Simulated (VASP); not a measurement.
# ZrCu (Pm-3m) in VASP: notebook

Runs on ZrCu. Level: r2SCAN+D3(BJ). Tasks: single point, relaxation of volume and atoms at fixed shape.

Everything below comes from runs of VASP 6.6.1. Logs are shortened: lines on timing, memory, paths and dates and some standing lists are left out, and cuts for length are marked.

**1. The cell of the first run**

It takes space group Pm-3m (No. 221, cubic). Conventional cell: a = 3.235 Å, b = 3.235 Å, c = 3.235 Å, α = 90.00°, β = 90.00°, γ = 90.00°. Zr (site symmetry m-3m) has 8 Cu at 2.80 Å and 6 Zr at 3.23 Å within 3.7 Å. Within 3.7 Å of Cu (site symmetry m-3m) lie 8 Zr at 2.80 Å and 6 Cu at 3.23 Å.

**2. Single point, r2SCAN+D3(BJ)**

POSCAR

```
ZrCu
1.0
    3.2345104383      0.0000000000      0.0000000000
    0.0000000000      3.2345104383      0.0000000000
    0.0000000000      0.0000000000      3.2345104383
Zr Cu
1 1
Direct
    0.5000000000      0.5000000000      0.5000000000
    0.0000000000      0.0000000000      0.0000000000
```

INCAR.step1

```
SYSTEM = ZrCu
  PREC = Accurate
  ENCUT = 520
  ISMEAR = -1
  SIGMA = 0.1
  LREAL = .FALSE.
  LASPH = .TRUE.
  NELM = 60
  NBANDS = 18
  GGA = PE
  ALGO = Normal
  EDIFF = 1E-4
  LWAVE = .TRUE.
  LCHARG = .FALSE.
```

INCAR.step2

```
SYSTEM = ZrCu
  PREC = Accurate
  ENCUT = 520
  EDIFF = 1E-6
  ISMEAR = -1
  SIGMA = 0.1
  LREAL = .FALSE.
  LASPH = .TRUE.
  NELM = 60
  ALGO = Normal
  ISIF = 2
  LWAVE = .FALSE.
  LCHARG = .TRUE.
  METAGGA = R2SCAN
  LMIXTAU = .TRUE.
  IVDW = 12
  VDW_S6 = 1.0
  VDW_S8 = 0.78981345
  VDW_A1 = 0.49484001
  VDW_A2 = 5.73083694
  LELF = .TRUE.
  LVHAR = .TRUE.
  NBANDS = 18
  ISTART = 1
```

KPOINTS

```
Automatic mesh
0
G
  5 5 5
  0 0 0
```

Potentials or basis: VASP PAW PBE potentials, release 64 (Zr_sv, Cu).

The run is started by

```sh
$ cat potpaw_PBE.64/Zr_sv/POTCAR potpaw_PBE.64/Cu/POTCAR > POTCAR
$ cp INCAR.step1 INCAR
$ mpirun -np 1 vasp_std > vasp.out
$ cp INCAR.step2 INCAR
$ mpirun -np 1 vasp_std > vasp.out
```

OUTCAR:

```text
SYSTEM = ZrCu
   PREC = Accurate
   ENCUT = 520
   EDIFF = 1E-6
   ISMEAR = -1
   LREAL = .FALSE.
   LASPH = .TRUE.
   NELM = 60
   ISIF = 2
   METAGGA = R2SCAN
   IVDW = 12
   ISTART = 1
 IVDW          = 12

 ion  position               nearest neighbor table
   1  0.500  0.500  0.500-   2 2.80   2 2.80   2 2.80   2 2.80   2 2.80   2 2.80   2 2.80   2 2.80

   2  0.000  0.000  0.000-   1 2.80   1 2.80   1 2.80   1 2.80   1 2.80   1 2.80   1 2.80   1 2.80

  LATTYP: Found a simple cubic cell.
 ALAT       =     3.2345104383

  Lattice vectors:

 A1 = (   3.2345104383,   0.0000000000,   0.0000000000)
 A2 = (   0.0000000000,   3.2345104383,   0.0000000000)
 A3 = (   0.0000000000,   0.0000000000,   3.2345104383)

Analysis of symmetry for initial positions (statically):
=====================================================================
 Subroutine PRICEL returns:
 Original cell was already a primitive cell.

 Routine SETGRP: Setting up the symmetry group for a
 simple cubic supercell.

 Subroutine GETGRP returns: Found 48 space group operations
 (whereof 48 operations were pure point group operations)
 out of a pool of 48 trial point group operations.

The static configuration has the point symmetry O_h .

Analysis of symmetry for dynamics (positions and initial velocities):
=====================================================================
 Subroutine PRICEL returns:
 Original cell was already a primitive cell.

 Routine SETGRP: Setting up the symmetry group for a
 simple cubic supercell.

 Subroutine GETGRP returns: Found 48 space group operations
 (whereof 48 operations were pure point group operations)
 out of a pool of 48 trial point group operations.

The dynamic configuration has the point symmetry O_h .

 Subroutine INISYM returns: Found 48 space group operations
 (whereof 48 operations are pure point group operations),
 and found     1 'primitive' translations

----------------------------------------------------------------------------------------

                                     Primitive cell

  volume of cell :      33.8396

  direct lattice vectors                    reciprocal lattice vectors
     3.234510438  0.000000000  0.000000000     0.309165798  0.000000000  0.000000000
     0.000000000  3.234510438  0.000000000     0.000000000  0.309165798  0.000000000
     0.000000000  0.000000000  3.234510438     0.000000000  0.000000000  0.309165798

  length of vectors
     3.234510438  3.234510438  3.234510438     0.309165798  0.309165798  0.309165798

  position of ions in fractional coordinates (direct lattice)
     0.500000000  0.500000000  0.500000000
     0.000000000  0.000000000  0.000000000

  ion indices of the primitive-cell ions
   primitive index   ion index
                 1           1
                 2           2

----------------------------------------------------------------------------------------

 KPOINTS: Automatic mesh

Automatic generation of k-mesh.
 Grid dimensions read from file:
 generate k-points for:    5    5    5

 Generating k-lattice:

  Cartesian coordinates                     Fractional coordinates (reciprocal lattice)
     0.061833160  0.000000000  0.000000000     0.200000000  0.000000000  0.000000000
     0.000000000  0.061833160  0.000000000     0.000000000  0.200000000  0.000000000
     0.000000000  0.000000000  0.061833160     0.000000000  0.000000000  0.200000000

  Length of vectors
     0.061833160  0.061833160  0.061833160

  Shift w.r.t. Gamma in fractional coordinates (k-lattice)
     0.000000000  0.000000000  0.000000000

 Subroutine IBZKPT returns following result:
 ===========================================

 Found     10 irreducible k-points:

 Following reciprocal coordinates:
            Coordinates               Weight
  0.000000  0.000000  0.000000      1.000000
  0.200000  0.000000  0.000000      6.000000
  0.400000  0.000000  0.000000      6.000000
  0.200000  0.200000  0.000000     12.000000
  0.400000  0.200000  0.000000     24.000000
  0.400000  0.400000  0.000000     12.000000
  0.200000  0.200000  0.200000      8.000000
  0.400000  0.200000  0.200000     24.000000
  0.400000  0.400000  0.200000     24.000000
  0.400000  0.400000  0.400000      8.000000
   k-points           NKPTS =     10   k-points in BZ     NKDIM =     10   number of bands    NBANDS=     18
   number of dos      NEDOS =    301   number of ions     NIONS =      2
   total plane-waves  NPLWV =  13824
   dimension x,y,z NGX =    24 NGY =   24 NGZ =   24
   dimension x,y,z NGXF=    48 NGYF=   48 NGZF=   48
   ions per type =               1   1
   NGX,Y,Z   is equivalent  to a cutoff of  12.34, 12.34, 12.34 a.u.
   NGXF,Y,Z  is equivalent  to a cutoff of  24.67, 24.67, 24.67 a.u.
 SYSTEM =  ZrCu
   PREC   = accura    normal or accurate (medium, high low for compatibility)
   ISTART =      1    job   : 0-new  1-cont  2-samecut
   ICHARG =      0    charge: 1-file 2-atom 10-const
   ISPIN  =      1    spin polarized calculation?
   LNONCOLLINEAR =      F non collinear calculations
   LSORBIT =      F    spin-orbit coupling
   LASPH  =      T    aspherical Exc in radial PAW
   ENCUT  =  520.0 eV  38.22 Ry    6.18 a.u.   6.01  6.01  6.01*2*pi/ulx,y,z
   NELM   =     60;   NELMIN=  2; NELMDL=  0     # of ELM steps
   EDIFF  = 0.1E-05   stopping-criterion for ELM
   LREAL  =      F    real-space projection
   EDIFFG = 0.1E-04   stopping-criterion for IOM
   NSW    =      0    number of steps for IOM
   IBRION =     -1    ionic relax: 0-MD 1-quasi-New 2-CG
   NFREE  =      0    steps in history (QN), initial steepest desc. (CG)
   ISIF   =      2    stress and relaxation
   ISYM   =      2    0-nonsym 1-usesym 2-fastsym
   POTIM  = 0.5000    time-step for ionic-motion
   TEBEG  =    0.0;   TEEND  =   0.0 temperature during run
   PSTRESS=    0.0 pullay stress
   NELECT =      23.0000    total number of electrons
   NUPDOWN=      -1.0000    fix difference up-down
   EMIN   =  10.00;   EMAX   =-10.00  energy-range for DOS
   EFERMI =   0.00;   METHOD = LEGACY
   ISMEAR =    -1;   SIGMA  =   0.10  broadening in eV -4-tet -1-fermi 0-gaus
   EFERMI_NEDOS =   21; number of points for ismear=-14 and -15
   IALGO  =     38    algorithm
   IMIX   =      4    mixing-type and parameters
     AMIX     =   0.40;   BMIX     =  1.00
     AMIX_MAG =   1.60;   BMIX_MAG =  1.00
  volume/ion in A,a.u.               =      16.92       114.18
  Fermi-wavevector in a.u.,A,eV,Ry     =   1.439380  2.720034 28.188763  2.071816
  Thomas-Fermi vector in A             =   2.558242
   LORBIT       =      0    0 simple, 1 ext, 2 COOP (PROOUT), +10 PAW based schemes
   METAGGA = R2SCAN    functional components
   LHFCALC =     F    Hartree Fock is set to
   AEXX    =    0.0000 exact exchange contribution
   IVDW    =    12    specifies the selected vdW correction
   LEPSILON=     F    determine dielectric tensor
   LRPA    =     F    only Hartree local field effects (RPA)
 non-spin polarized calculation
  energy-cutoff  :      520.00
  volume of cell :       33.84
 maximum number of plane-waves:       925
   NGX = 13   NGY = 13   NGZ = 13

 number of electron      22.9999995 magnetization

 Free energy of the ion-electron system (eV)
  ---------------------------------------------------
  ext. energy  EPLUGINS =         0.00000000
  ---------------------------------------------------
  free energy    TOTEN  =       -33.81725145 eV

  energy without entropy =      -33.72213835  energy(sigma->0) =      -33.76969490

 E-fermi :   8.9532     XC(G=0): -12.8180

 val. band max:        8.8379875628   @ k =   0.2000   0.0000   0.0000
 cond. band min:       8.9532018365   @ k =   0.4000   0.2000   0.2000
 fundamental gap:      0.1152142736
 Fermi energy:         8.9531810366

 k-point     1 :       0.0000    0.0000    0.0000
  band No.  band energies     occupation
      1     -41.6186      2.00000
      2     -18.7222      2.00000
      3     -18.7222      2.00000
      4     -18.7222      2.00000
      5       1.2270      2.00000
      6       4.4815      2.00000
[... 10 lines left out ...]
     17      16.2482      0.00000
     18      16.2482      0.00000

 k-point     2 :       0.2000    0.0000    0.0000
  band No.  band energies     occupation
      1     -41.6023      2.00000
      2     -18.9127      2.00000
      3     -18.7065      2.00000
      4     -18.7065      2.00000
      5       1.9879      2.00000
      6       4.7000      2.00000
[... 10 lines left out ...]
     17      18.4052      0.00000
     18      18.4052      0.00000

 k-point     3 :       0.4000    0.0000    0.0000
  band No.  band energies     occupation
      1     -41.5757      2.00000
      2     -19.2087      2.00000
      3     -18.6811      2.00000
      4     -18.6811      2.00000
      5       3.8648      2.00000
      6       5.0948      2.00000
[... 10 lines left out ...]
     17      19.7265      0.00000
     18      21.7561      0.00000

 k-point     4 :       0.2000    0.2000    0.0000
  band No.  band energies     occupation
      1     -41.5863      2.00000
      2     -18.9022      2.00000
      3     -18.8816      2.00000
      4     -18.6904      2.00000
      5       2.6511      2.00000
      6       4.8288      2.00000
[... 10 lines left out ...]
     17      17.0809      0.00000
     18      19.8142      0.00000

 k-point     5 :       0.4000    0.2000    0.0000
  band No.  band energies     occupation
      1     -41.5602      2.00000
      2     -19.1806      2.00000
      3     -18.8580      2.00000
      4     -18.6641      2.00000
      5       4.0632      2.00000
      6       4.9391      2.00000
[... 10 lines left out ...]
     17      18.8410      0.00000
     18      20.3526      0.00000

 k-point     6 :       0.4000    0.4000    0.0000
  band No.  band energies     occupation
      1     -41.5349      2.00000
      2     -19.1381      2.00000
      3     -19.1306      2.00000
      4     -18.6364      2.00000
      5       3.9424      2.00000
      6       4.6771      2.00000
[... 10 lines left out ...]
     17      18.1287      0.00000
     18      19.1475      0.00000

 k-point     7 :       0.2000    0.2000    0.2000
  band No.  band energies     occupation
      1     -41.5705      2.00000
      2     -18.8883      2.00000
      3     -18.8636      2.00000
      4     -18.8636      2.00000
      5       3.2662      2.00000
      6       5.0990      2.00000
[... 10 lines left out ...]
     17      17.5532      0.00000
     18      17.6435      0.00000

 k-point     8 :       0.4000    0.2000    0.2000
  band No.  band energies     occupation
      1     -41.5447      2.00000
      2     -19.1547      2.00000
      3     -18.8437      2.00000
      4     -18.8342      2.00000
      5       4.4282      2.00000
      6       5.1407      2.00000
[... 10 lines left out ...]
     17      18.1409      0.00000
     18      19.8196      0.00000

 k-point     9 :       0.4000    0.4000    0.2000
  band No.  band energies     occupation
      1     -41.5196      2.00000
      2     -19.1153      2.00000
      3     -19.1092      2.00000
      4     -18.8079      2.00000
      5       4.4495      2.00000
      6       4.9709      2.00000
[... 10 lines left out ...]
     17      16.1093      0.00000
     18      19.1997      0.00000

 k-point    10 :       0.4000    0.4000    0.4000
  band No.  band energies     occupation
      1     -41.4947      2.00000
      2     -19.0796      2.00000
      3     -19.0743      2.00000
      4     -19.0743      2.00000
      5       5.1317      2.00000
      6       5.3303      2.00000
[... 10 lines left out ...]
     17      17.7046      0.00000
     18      17.7046      0.00000

------------------------ aborting loop because EDIFF is reached ----------------------------------------

 Edisp (eV)   -0.52746

 E8    (eV) :    -0.2029

  FORCE on cell =-STRESS in cart. coord.  units (eV):
  Direction    XX          YY          ZZ          XY          YZ          ZX
  --------------------------------------------------------------------------------------
  -------------------------------------------------------------------------------------
  Total       0.02107     0.02107     0.02107    -0.00000    -0.00000     0.00000
  in kB       0.99774     0.99774     0.99774    -0.00000    -0.00000     0.00000
  external pressure =        1.00 kB  Pullay stress =        0.00 kB

 VOLUME and BASIS-vectors are now :
 -----------------------------------------------------------------------------
  energy-cutoff  :      520.00
  volume of cell :       33.84
      direct lattice vectors                 reciprocal lattice vectors
     3.234510438  0.000000000  0.000000000     0.309165798  0.000000000  0.000000000
     0.000000000  3.234510438  0.000000000     0.000000000  0.309165798  0.000000000
     0.000000000  0.000000000  3.234510438     0.000000000  0.000000000  0.309165798

 POSITION                                       TOTAL-FORCE (eV/Angst)
 -----------------------------------------------------------------------------------
      1.61726      1.61726      1.61726         0.000000      0.000000      0.000000
      0.00000      0.00000      0.00000         0.000000      0.000000      0.000000
 -----------------------------------------------------------------------------------
    total drift:                                0.000000      0.000000     -0.000000

  FREE ENERGIE OF THE ION-ELECTRON SYSTEM (eV)
  ---------------------------------------------------
  free  energy   TOTEN  =       -34.3447072906 eV

  energy  without entropy=      -34.2495941935  energy(sigma->0) =      -34.29715074
```

Wall time 20 s (1 thread of AMD EPYC 9R45 (Zen 5), shared host); peak memory 0.12 GiB.

What came out:

```yaml
Free_energy: -34.3447 eV
Pressure: 0.1 GPa
Band_gap_on_the_k_mesh: zero (an odd number of electrons rules out a gap without spin polarisation)
Dispersion_energy_per_atom: -0.264 eV
```

Caveat: the k points lie up to 0.39 Å⁻¹ apart, too coarse for converged energies and pressures of a metal; the PAW data sets were made with another functional, which shifts forces and pressure a little.

**3. Relaxation of volume and atoms at fixed shape, r2SCAN+D3(BJ)**

This run uses another cell than the first one, of 17.21 Å³/atom.

POSCAR

```
ZrCu
1.0
    3.2526640000      0.0000000000      0.0000000000
    0.0000000000      3.2526640000      0.0000000000
    0.0000000000      0.0000000000      3.2526640000
Zr Cu
1 1
Direct
    0.5000000000      0.5000000000      0.5000000000
    0.0000000000      0.0000000000      0.0000000000
```

INCAR.step1

```
SYSTEM = ZrCu
ALGO = Normal ; EDIFF = 1E-4
ENCUT = 600 ; GGA = PE
ISMEAR = -1 ; LASPH = .TRUE.
LCHARG = .FALSE. ; LREAL = .FALSE.
LWAVE = .TRUE. ; NELM = 100
PREC = Accurate ; SIGMA = 0.1
```

INCAR.step2

```
SYSTEM = ZrCu
ALGO = Normal ; EDIFF = 1E-6
EDIFFG = -0.02 ; ENCUT = 600
IBRION = 2 ; ISIF = 8
ISMEAR = -1 ; ISTART = 1
IVDW = 12 ; LASPH = .TRUE.
LCHARG = .FALSE. ; LMIXTAU = .TRUE.
LREAL = .FALSE. ; LWAVE = .FALSE.
METAGGA = R2SCAN ; NELM = 100
NSW = 80 ; PREC = Accurate
SIGMA = 0.1 ; VDW_A1 = 0.49484001
VDW_A2 = 5.73083694 ; VDW_S6 = 1.0
VDW_S8 = 0.78981345
```

KPOINTS

```
k-points
0
G
  5 5 5
  0 0 0
```

Potentials or basis: VASP PAW PBE potentials, release 64 (Zr_sv, Cu).

The run is started by

```sh
$ cat potpaw_PBE.64/Zr_sv/POTCAR potpaw_PBE.64/Cu/POTCAR > POTCAR
$ cp INCAR.step1 INCAR
$ mpirun -np 1 vasp_std > vasp.out
$ cp INCAR.step2 INCAR
$ mpirun -np 1 vasp_std > vasp.out
```

Wall time 64 s (1 thread of AMD EPYC 9R45 (Zen 5), shared host); peak memory 0.15 GiB.

Results (log left out):

```yaml
Free_energy: -34.3433 eV
Relaxed_volume: 16.95 Å³/atom
Relaxed_cell: a = 3.236 Å, b = 3.236 Å, c = 3.236 Å, α = 90.00°, β = 90.00°, γ = 90.00°
Space_group_after_relaxing_to_0.1_Å: Pm-3m (No. 221)
Energy_gained_by_relaxing: 1.6 meV/atom
Ionic_steps: 3
Pressure_after_relaxing: -0.1 GPa
Band_gap_on_the_k_mesh: zero (an odd number of electrons rules out a gap without spin polarisation)
Dispersion_energy_per_atom: -0.263 eV
```

Step by step:
| step | energy change (eV) | largest force (eV/Å) | pressure (GPa) | volume (Å³) |
| --- | --- | --- | --- | --- |
| 1 | 0.0000 | 0.0000 | -2.03 | 34.41 |
| 2 | 0.0003 | 0.0000 | 2.08 | 33.34 |
| 3 | -0.0033 | 0.0000 | -0.08 | 33.89 |

Final structure:
```
CELL_PARAMETERS angstrom
3.23624 0.00000 0.00000
0.00000 3.23624 0.00000
0.00000 0.00000 3.23624
ATOMIC_POSITIONS crystal
Zr 0.50000 0.50000 0.50000
Cu 0.00000 0.00000 0.00000
```

Levels at points of the mesh, in eV from the Fermi level:
| k point | band 8 | band 9 | band 10 | band 11 | band 12 | band 13 | band 14 | band 15 |
| --- | --- | --- | --- | --- | --- | --- | --- | --- |
| (0.00, 0.00, 0.00) | -3.24 | -3.24 | -3.24 | -0.12 | -0.12 | 4.28 | 4.28 | 4.28 |

Caveat: the k points lie up to 0.39 Å⁻¹ apart in the final cell, too coarse for converged energies and pressures of a metal; the PAW data sets were made with another functional, which shifts forces and pressure a little.

The gap in the log of VASP goes by the Fermi energy; the results here count the filled bands.